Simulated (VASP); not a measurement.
# Lattice of LaAgSb2 across functionals and dispersion corrections

Aim: relax LaAgSb2 at several levels and hold each cell against experiment. The levels: LDA, PBEsol, r2SCAN, r2SCAN + rVV10, optB86b-vdW and AM05. The start is a computed cell from the Materials Project.

Method: LDA; plane waves and PAW (La, Ag, Sb), in the first sound run; inputs show where later runs differ, in VASP 6.6.1.

Experimental background.

“Successive destruction of charge density wave states by pressure in LaAgSb2” (2021, arxiv:2102.04612) reports for LaAgSb2, tetragonal layered, by single-crystal X-ray diffraction (Sb self-flux single crystal, 240 K): lattice constant a 4.3941 ± 0.0018 Å [measured at 240 K, above the CDW transitions]; lattice constant c 10.868 ± 0.006 Å [measured at 240 K, above the CDW transitions].

## (1) The structure

Before any relaxation, the start is as follows. Symmetry: P4/nmm, No. 129, tetragonal system. Conventional cell: a = 4.403 Å, b = 4.403 Å, c = 11.067 Å, α = 90.00°, β = 90.00°, γ = 90.00°. Nearest to La lie 8 Sb at 3.29 to 3.42 Å and 4 Ag at 3.65 Å. Nearest to Ag lie 4 Sb at 2.87 Å and 4 Ag at 3.11 Å and 4 La at 3.65 Å. Nearest to Sb lie 4 Ag at 2.87 Å and 4 La at 3.29 Å. Nearest to Sb lie 4 Sb at 3.11 Å and 4 La at 3.42 Å. Farther neighbours are not listed.

## (2) Relaxation with LDA

Properties are meant for the cell that this level of theory prefers, so cell and atoms are relaxed first (ISIF = 3) until forces and stress are small; EDIFFG sets the threshold. LDA, the lowest rung, knows the local density alone.

File INCAR:

```
SYSTEM = LaAgSb2
PREC = Accurate
ENCUT = 520
EDIFF = 1E-06
NELM = 100
ISMEAR = -1
SIGMA = 0.05
LREAL = .FALSE.
ALGO = Normal
GGA = CA
NBANDS = 40
LASPH = .TRUE.
LORBIT = 11
LWAVE = .FALSE.
LCHARG = .FALSE.
KPAR = 8
IBRION = 2
NSW = 60
ISIF = 3
EDIFFG = -0.01
```

File POSCAR:

```
LaAgSb2
1.0
    4.4034617500      0.0000000000      0.0000000000
    0.0000000000      4.4034617500      0.0000000000
    0.0000000000      0.0000000000     11.0668197600
La Ag Sb
2 2 4
Direct
    0.0000000000      0.5000000000      0.2629930000
    0.5000000000      0.0000000000      0.7370070000
    0.0000000000      0.0000000000      0.0000000000
    0.5000000000      0.5000000000      0.0000000000
    0.0000000000      0.5000000000      0.8333123600
    0.5000000000      0.0000000000      0.1666876400
    0.0000000000      0.0000000000      0.5000000000
    0.5000000000      0.5000000000      0.5000000000
```

File KPOINTS:

```
Automatic mesh
0
Gamma
6 6 3
0 0 0
```

PAW data sets: La, Ag and Sb (PBE family, release 64).

Started as:

```
> mpirun -np 8 vasp_std
```

Log:

```text
[banner, memory and clock lines left out]
running    8 mpi-ranks, on    1 nodes
 distrk:  each k-point on    1 cores,    8 groups
 distr:  one band on    1 cores,    1 groups

 POSCAR found type information on POSCAR LaAgSb
 POSCAR found :  3 types and       8 ions
|                                                                             |
|           W    W    AA    RRRRR   N    N  II  N    N   GGGG   !!!           |
|           W    W   A  A   R    R  NN   N  II  NN   N  G    G  !!!           |
|           W    W  A    A  R    R  N N  N  II  N N  N  G       !!!           |
|           W WW W  AAAAAA  RRRRR   N  N N  II  N  N N  G  GGG   !            |
|           WW  WW  A    A  R   R   N   NN  II  N   NN  G    G                |
|           W    W  A    A  R    R  N    N  II  N    N   GGGG   !!!           |
|                                                                             |
|     For optimal performance we recommend to set                             |
|       NCORE = 2 up to number-of-cores-per-socket                            |
|     NCORE specifies how many cores store one orbital (NPAR=cpu/NCORE).      |
|     This setting can greatly improve the performance of VASP for DFT.       |
|     The default, NCORE=1 might be grossly inefficient on modern             |
|     multi-core architectures or massively parallel machines. Do your        |
|     Unfortunately you need to use the default for GW and RPA                |
|     calculations (for HF NCORE is supported but not extensively tested      |
|     yet).                                                                   |
|                                                                             |

|                                                                             |
|               ----> ADVICE to this user running VASP <----                  |
|                                                                             |
|     You enforced a specific xc type in the INCAR file but a different       |
|     [... a line on the potential file left out ...]
|     I HOPE YOU KNOW WHAT YOU ARE DOING!                                     |
|                                                                             |

 LDA part: xc-table for (Slater(with rela. corr.)+CA(PZ))
 , standard interpolation
 POSCAR, INCAR and KPOINTS ok, starting setup
 FFT: planning ... GRIDC
 FFT: planning ... GRID_SOFT
 FFT: planning ... GRID
 WAVECAR not read
 entering main loop
       N       E                     dE             d eps       ncg     rms          rms(c)
DAV:   1     0.589744204842E+03    0.58974E+03   -0.23291E+04  1600   0.190E+03
DAV:   2     0.951158564278E+02   -0.49463E+03   -0.45724E+03  1912   0.359E+02
DAV:   3    -0.216641220829E+02   -0.11678E+03   -0.11128E+03  2288   0.181E+02
DAV:   4    -0.442042300050E+02   -0.22540E+02   -0.21060E+02  3000   0.682E+01
DAV:   5    -0.463579883817E+02   -0.21538E+01   -0.20739E+01  2872   0.228E+01    0.110E+01
DAV:   6    -0.442303724584E+02    0.21276E+01   -0.29903E+01  2776   0.386E+01    0.859E+00
DAV:   7    -0.442331191406E+02   -0.27467E-02   -0.42581E+00  2544   0.146E+01    0.440E+00
DAV:   8    -0.441746288111E+02    0.58490E-01   -0.78617E-01  2728   0.530E+00    0.165E+00
DAV:   9    -0.441625553823E+02    0.12073E-01   -0.97376E-02  2616   0.216E+00    0.275E-01
DAV:  10    -0.441620151556E+02    0.54023E-03   -0.12411E-02  2992   0.707E-01    0.117E-01
DAV:  11    -0.441619986590E+02    0.16497E-04   -0.10861E-03  2592   0.174E-01    0.427E-02
DAV:  12    -0.441620051341E+02   -0.64752E-05   -0.10702E-04  2904   0.605E-02    0.183E-02
DAV:  13    -0.441620063890E+02   -0.12548E-05   -0.12554E-05  2608   0.227E-02    0.529E-03
DAV:  14    -0.441620061785E+02    0.21046E-06   -0.13826E-06  1400   0.890E-03
   1 F= -.44162006E+02 E0= -.44156199E+02  d E =-.441620E+02
 curvature:   0.00 expect dE= 0.000E+00 dE for cont linesearch  0.000E+00
 trial: gam= 0.00000 g(F)=  0.620E-02 g(S)=  0.670E+00 ort = 0.000E+00 (trialstep = 0.100E+01)
 search vector abs. value=  0.676E+00
 bond charge predicted
       N       E                     dE             d eps       ncg     rms          rms(c)
DAV:   1    -0.505407226633E+02   -0.63787E+01   -0.13526E+02  2032   0.817E+01    0.161E+01
DAV:   2    -0.450424414386E+02    0.54983E+01   -0.30955E+01  2456   0.549E+01    0.590E+00
DAV:   3    -0.444620415078E+02    0.58040E+00   -0.30559E+00  2568   0.155E+01    0.259E+00
DAV:   4    -0.442634253970E+02    0.19862E+00   -0.14754E+00  2608   0.738E+00    0.114E+00
DAV:   5    -0.442502900062E+02    0.13135E-01   -0.26374E-01  2728   0.414E+00    0.682E-01
DAV:   6    -0.442531640562E+02   -0.28740E-02   -0.40976E-02  2728   0.122E+00    0.351E-01
DAV:   7    -0.442523492783E+02    0.81478E-03   -0.16293E-02  2848   0.942E-01    0.156E-01
DAV:   8    -0.442526166349E+02   -0.26736E-03   -0.23561E-03  2648   0.279E-01    0.579E-02
DAV:   9    -0.442526564844E+02   -0.39849E-04   -0.37764E-04  2856   0.134E-01    0.560E-02
DAV:  10    -0.442526400019E+02    0.16483E-04   -0.69806E-05  2776   0.580E-02    0.153E-02
DAV:  11    -0.442526385576E+02    0.14443E-05   -0.25003E-05  2528   0.261E-02    0.566E-03
DAV:  12    -0.442526385692E+02   -0.11684E-07   -0.22389E-06  1688   0.120E-02
   2 F= -.44252639E+02 E0= -.44246417E+02  d E =-.906324E-01
[... from here on, the cycles between the ionic steps are left out ...]
   3 F= -.44369064E+02 E0= -.44363178E+02  d E =-.207058E+00
   4 F= -.44369021E+02 E0= -.44363130E+02  d E =-.207015E+00
   5 F= -.44380996E+02 E0= -.44374619E+02  d E =-.119744E-01
   6 F= -.44395832E+02 E0= -.44388319E+02  d E =-.268111E-01
   7 F= -.44398528E+02 E0= -.44391016E+02  d E =-.269538E-02
   8 F= -.44398585E+02 E0= -.44391073E+02  d E =-.275302E-02
   9 F= -.44398607E+02 E0= -.44391044E+02  d E =-.217447E-04
 trial-energy change:   -0.000022  1 .order   -0.000055   -0.002204    0.002095
 step:   0.7050(harm=  0.7213)  dis= 0.00363  next Energy=   -44.399134 (dE=-0.548E-03)
 bond charge predicted
       N       E                     dE             d eps       ncg     rms          rms(c)
DAV:   1    -0.444019025678E+02   -0.32954E-02   -0.13837E-01  2392   0.259E+00    0.355E-01
DAV:   2    -0.443994074873E+02    0.24951E-02   -0.14655E-02  2448   0.101E+00    0.131E-01
DAV:   3    -0.443992204232E+02    0.18706E-03   -0.13490E-03  2768   0.266E-01    0.808E-02
DAV:   4    -0.443991446414E+02    0.75782E-04   -0.35826E-04  2784   0.124E-01    0.209E-02
DAV:   5    -0.443991348057E+02    0.98357E-05   -0.76401E-05  2336   0.664E-02    0.162E-02
DAV:   6    -0.443991358196E+02   -0.10140E-05   -0.15195E-05  2704   0.272E-02    0.639E-03
DAV:   7    -0.443991356872E+02    0.13244E-06   -0.13825E-06  1304   0.102E-02
  10 F= -.44399136E+02 E0= -.44391599E+02  d E =-.550395E-03
 curvature:  -0.54 expect dE=-0.959E-05 dE for cont linesearch -0.589E-10
 trial: gam= 0.01488 g(F)=  0.174E-05 g(S)=  0.161E-04 ort =-0.506E-06 (trialstep = 0.127E+01)
 search vector abs. value=  0.184E-04
 reached required accuracy - stopping structural energy minimisation
```

Wall time 3.3 min (8 MPI ranks of AMD EPYC 9R14 (Zen 4), shared host); peak memory 3.2 GiB.

The logs omit lines about the potential files and the build; timing stands in the text.

Parts of OUTCAR (step 2):

```text
ion  position               nearest neighbor table
   1  0.000  0.500  0.263-   6 3.29   6 3.29   6 3.29   6 3.29   7 3.42   8 3.42   8 3.42   7 3.42

  LATTYP: Found a simple tetragonal cell.
 ALAT       =     4.4034617500
 C/A-ratio  =     2.5132090133

 Subroutine GETGRP returns: Found 16 space group operations
 (whereof  8 operations were pure point group operations)

The static configuration has the point symmetry D_2d.
 The point group associated with its full space group is D_4h.

 Found     20 irreducible k-points:

   k-points           NKPTS =     20   k-points in BZ     NKDIM =     20   number of bands    NBANDS=     40

   dimension x,y,z NGX =    36 NGY =   36 NGZ =   84
   dimension x,y,z NGXF=    72 NGYF=   72 NGZF=  168

   ENCUT  =  520.0 eV  38.22 Ry    6.18 a.u.   8.19  8.19 20.58*2*pi/ulx,y,z

   NELECT =      64.0000    total number of electrons

 k-points in reciprocal lattice and weights: Automatic mesh
   0.00000000  0.00000000  0.00000000       0.009
   0.16666667  0.00000000  0.00000000       0.037
   0.33333333  0.00000000  0.00000000       0.037
   0.50000000  0.00000000  0.00000000       0.019
   0.16666667  0.16666667  0.00000000       0.037
   0.33333333  0.16666667  0.00000000       0.074
   0.50000000  0.16666667  0.00000000       0.037
   0.33333333  0.33333333  0.00000000       0.037
   0.50000000  0.33333333  0.00000000       0.037
[...]
0.50000000  0.33333333  0.33333333       0.074
   0.50000000  0.50000000  0.33333333       0.019

 average (electrostatic) potential at core
       1 -95.0230       2 -95.0230       3 -70.6251       4 -70.6251       5 -83.0111
       6 -83.0111       7 -83.4039       8 -83.4039

 E-fermi :   8.5702

 k-point     1 :       0.0000    0.0000    0.0000
  band No.  band energies     occupation
    ...
     26       5.5310      2.00000
     27       7.1832      2.00000
     28       7.1832      2.00000
     29       7.3034      2.00000
     30       7.8079      2.00000
     31       8.8132      0.01538
     32       8.9622      0.00079
     33       8.9622      0.00079
     34       9.9814      0.00000
     35      10.4287      0.00000
    ...

 k-point     2 :       0.1667    0.0000    0.0000
  band No.  band energies     occupation
    ...
     28       7.0704      2.00000
     29       7.2613      2.00000
     30       8.1854      1.99909
     31       8.2664      1.99542
     32       8.4586      1.80633
     33       9.4324      0.00000
     34       9.8643      0.00000
     35      10.1612      0.00000
     36      10.2704      0.00000
     37      10.4414      0.00000
    ...

 k-point     3 :       0.3333    0.0000    0.0000
  band No.  band energies     occupation
    ...
     28       7.0831      2.00000
     29       7.3101      2.00000
     30       7.5471      2.00000
     31       7.6918      2.00000
     32       8.1580      1.99947
     33       9.1244      0.00003
     34       9.4912      0.00000
     35       9.8405      0.00000
     36      10.2362      0.00000
     37      10.3496      0.00000
    ...

  Total        0.0164820      0.0164820     -0.0461504      0.0000000      0.0000000      0.0000000
  in kB        0.1320930      0.1320930     -0.3698661      0.0000000      0.0000000      0.0000000
  external PRESSURE =      -0.0352267 kB  Pullay stress =       0.0000000 kB

  energy-cutoff  :      520.00
  volume of cell :      199.91
      direct lattice vectors                 reciprocal lattice vectors
     4.344340281  0.000000000 -0.000000000     0.230184547 -0.000000000 -0.000000000
    -0.000000000  4.344340281 -0.000000000     0.000000000  0.230184547  0.000000000
     0.000000000 -0.000000000 10.592391236     0.000000000  0.000000000  0.094407389

 POSITION                                       TOTAL-FORCE (eV/Angst)
 -----------------------------------------------------------------------------------
      4.34434      2.17217      2.72847        -0.000000      0.000000     -0.003659
      2.17217     -0.00000      7.86392         0.000000     -0.000000      0.003659
     -0.00000      0.00000     -0.00000        -0.000000     -0.000000      0.000000
      2.17217      2.17217     -0.00000         0.000000      0.000000      0.000000
      0.00000      2.17217      8.79791        -0.000000      0.000000     -0.002165
      2.17217     -0.00000      1.79448         0.000000     -0.000000      0.002165
      0.00000     -0.00000      5.29620        -0.000000      0.000000      0.000000
      2.17217      2.17217      5.29620        -0.000000     -0.000000      0.000000
 -----------------------------------------------------------------------------------
    total drift:                                0.000000      0.000000     -0.000000

  FREE ENERGIE OF THE ION-ELECTRON SYSTEM (eV)
  ---------------------------------------------------
  free  energy   TOTEN  =       -44.3991356872 eV

  energy  without entropy=      -44.3840628018  energy(sigma->0) =      -44.39159924

 reached required accuracy - stopping structural energy minimisation

 total charge
# of ion       s       p       d       f       tot
--------------------------------------------------
    1        2.036   5.610   0.777   0.154   8.577
    2        2.036   5.610   0.777   0.154   8.577
    3        0.414   0.373   9.145   0.000   9.931
    4        0.414   0.373   9.145   0.000   9.931
    5        1.138   1.366   0.032   0.000   2.536
    6        1.138   1.366   0.032   0.000   2.536
    7        1.188   1.244   0.032   0.000   2.464
    8        1.188   1.244   0.032   0.000   2.464
--------------------------------------------------
tot          9.551  17.185  19.972   0.309  47.016

[... 3 further parts left out ...]
```

CONTCAR:

```
LaAgSb2
   1.00000000000000
     4.3443402809322107    0.0000000000000000   -0.0000000000000000
    -0.0000000000000000    4.3443402809322107   -0.0000000000000000
     0.0000000000000000   -0.0000000000000000   10.5923912360613564
  La              Ag              Sb
     2     2     4
Direct
     1.0000000000000000    0.5000000000000000    0.2575876626620024
     0.5000000000000000    0.0000000000000000    0.7424123373379977
     0.0000000000000000    0.0000000000000000    0.0000000000000000
     0.5000000000000000    0.5000000000000000    0.0000000000000000
     0.0000000000000000    0.5000000000000000    0.8305874321130833
     0.5000000000000000    0.0000000000000000    0.1694125678869167
     0.0000000000000000    0.0000000000000000    0.5000000000000000
     0.5000000000000000    0.5000000000000000    0.5000000000000000
```

The k-mesh is coarse for a metal. The PAW data sets were made with PBE, though LDA sets exist; this is a small mismatch. The run keeps the 16 symmetry operations of its start, so it cannot find a distortion of lower symmetry.

The steps of the relaxation:

| step | energy less that of the first step (eV) | largest force (eV/Å) | pressure (GPa) | volume (Å³) |
| --- | --- | --- | --- | --- |
| 1 | 0.0000 | 0.2241 | -4.54 | 214.59 |
| 2 | -0.0906 | 0.3813 | 4.28 | 191.83 |
| 3 | -0.2071 | 0.2126 | 0.00 | 201.06 |
| 4 | -0.2070 | 0.2119 | 0.10 | 200.79 |
| 5 | -0.2190 | 0.1903 | 0.12 | 200.48 |
| 6 | -0.2338 | 0.1317 | 0.17 | 199.54 |
| 7 | -0.2365 | 0.0250 | -0.26 | 200.54 |
| 8 | -0.2366 | 0.0383 | -0.22 | 200.41 |
| 9 | -0.2366 | 0.0322 | 0.19 | 199.42 |
| 10 | -0.2371 | 0.0037 | 0.00 | 199.91 |

| conventional cell, symmetrised | before | after | change |
| --- | --- | --- | --- |
| a (Å) | 4.403 | 4.344 | -1.3 % |
| b (Å) | 4.403 | 4.344 | -1.3 % |
| c (Å) | 11.067 | 10.592 | -4.3 % |
| volume (Å³/atom) | 26.82 | 24.99 | -6.8 % |

The atoms that moved most (Å, as changes of fractional coordinates times the final cell):

| atom | dx | dy | dz | length |
| --- | --- | --- | --- | --- |
| La2 | 0.000 | 0.000 | 0.057 | 0.057 |
| La1 | 0.000 | 0.000 | -0.057 | 0.057 |
| Sb6 | 0.000 | 0.000 | 0.029 | 0.029 |
| Sb5 | 0.000 | 0.000 | -0.029 | 0.029 |

Final coordinates:

```xyz
8
Lattice="4.3443 0.0000 0.0000 0.0000 4.3443 0.0000 0.0000 0.0000 10.5924" Properties=species:S:1:pos:R:3 pbc="T T T"
La    0.0000    2.1722    2.7285
La    2.1722    0.0000    7.8639
Ag    0.0000    0.0000    0.0000
Ag    2.1722    2.1722    0.0000
Sb    0.0000    2.1722    8.7979
Sb    2.1722    0.0000    1.7945
Sb    0.0000    0.0000    5.2962
Sb    2.1722    2.1722    5.2962
```

Numbers from this step:

| Quantity | Value |
| --- | --- |
| electrons | 64 |
| bands | 40 |
| irreducible k points | 20 |
| symmetry operations | 16 |
| free energy (TOTEN) | -44.40 eV |
| energy at zero smearing | -44.39 eV |
| Fermi energy | 8.570 eV |
| pressure | -0.003523 GPa |
| metallic | yes |
| SCF cycles over all ionic steps | 85 |

It ends with a largest force of 0.004 eV/Å and a pressure of 0.00 GPa. The conventional cell has a = 4.344 and c = 10.592 Å.

(Part 1 of 3 ends here.)

[Lines on the potential files, build, host, timing and source positions are cut from VASP's logs without a mark.]

[Logs are printed without paths, hosts, clocks, repeated set-up lines and the standing remarks that a program may print on its own settings, such as how far it seeks lower states.]

[Hosts, paths, dates, database ids (printed as entryN), source tags and the programs' standing remarks are cut or masked in the printed files.]

[A measured line is paired with the nearest computed mode of its activity, which favours agreement.]

[In band tables of VASP the shares of atoms and orbitals are scaled to a sum of 1 inside the atoms' spheres.]
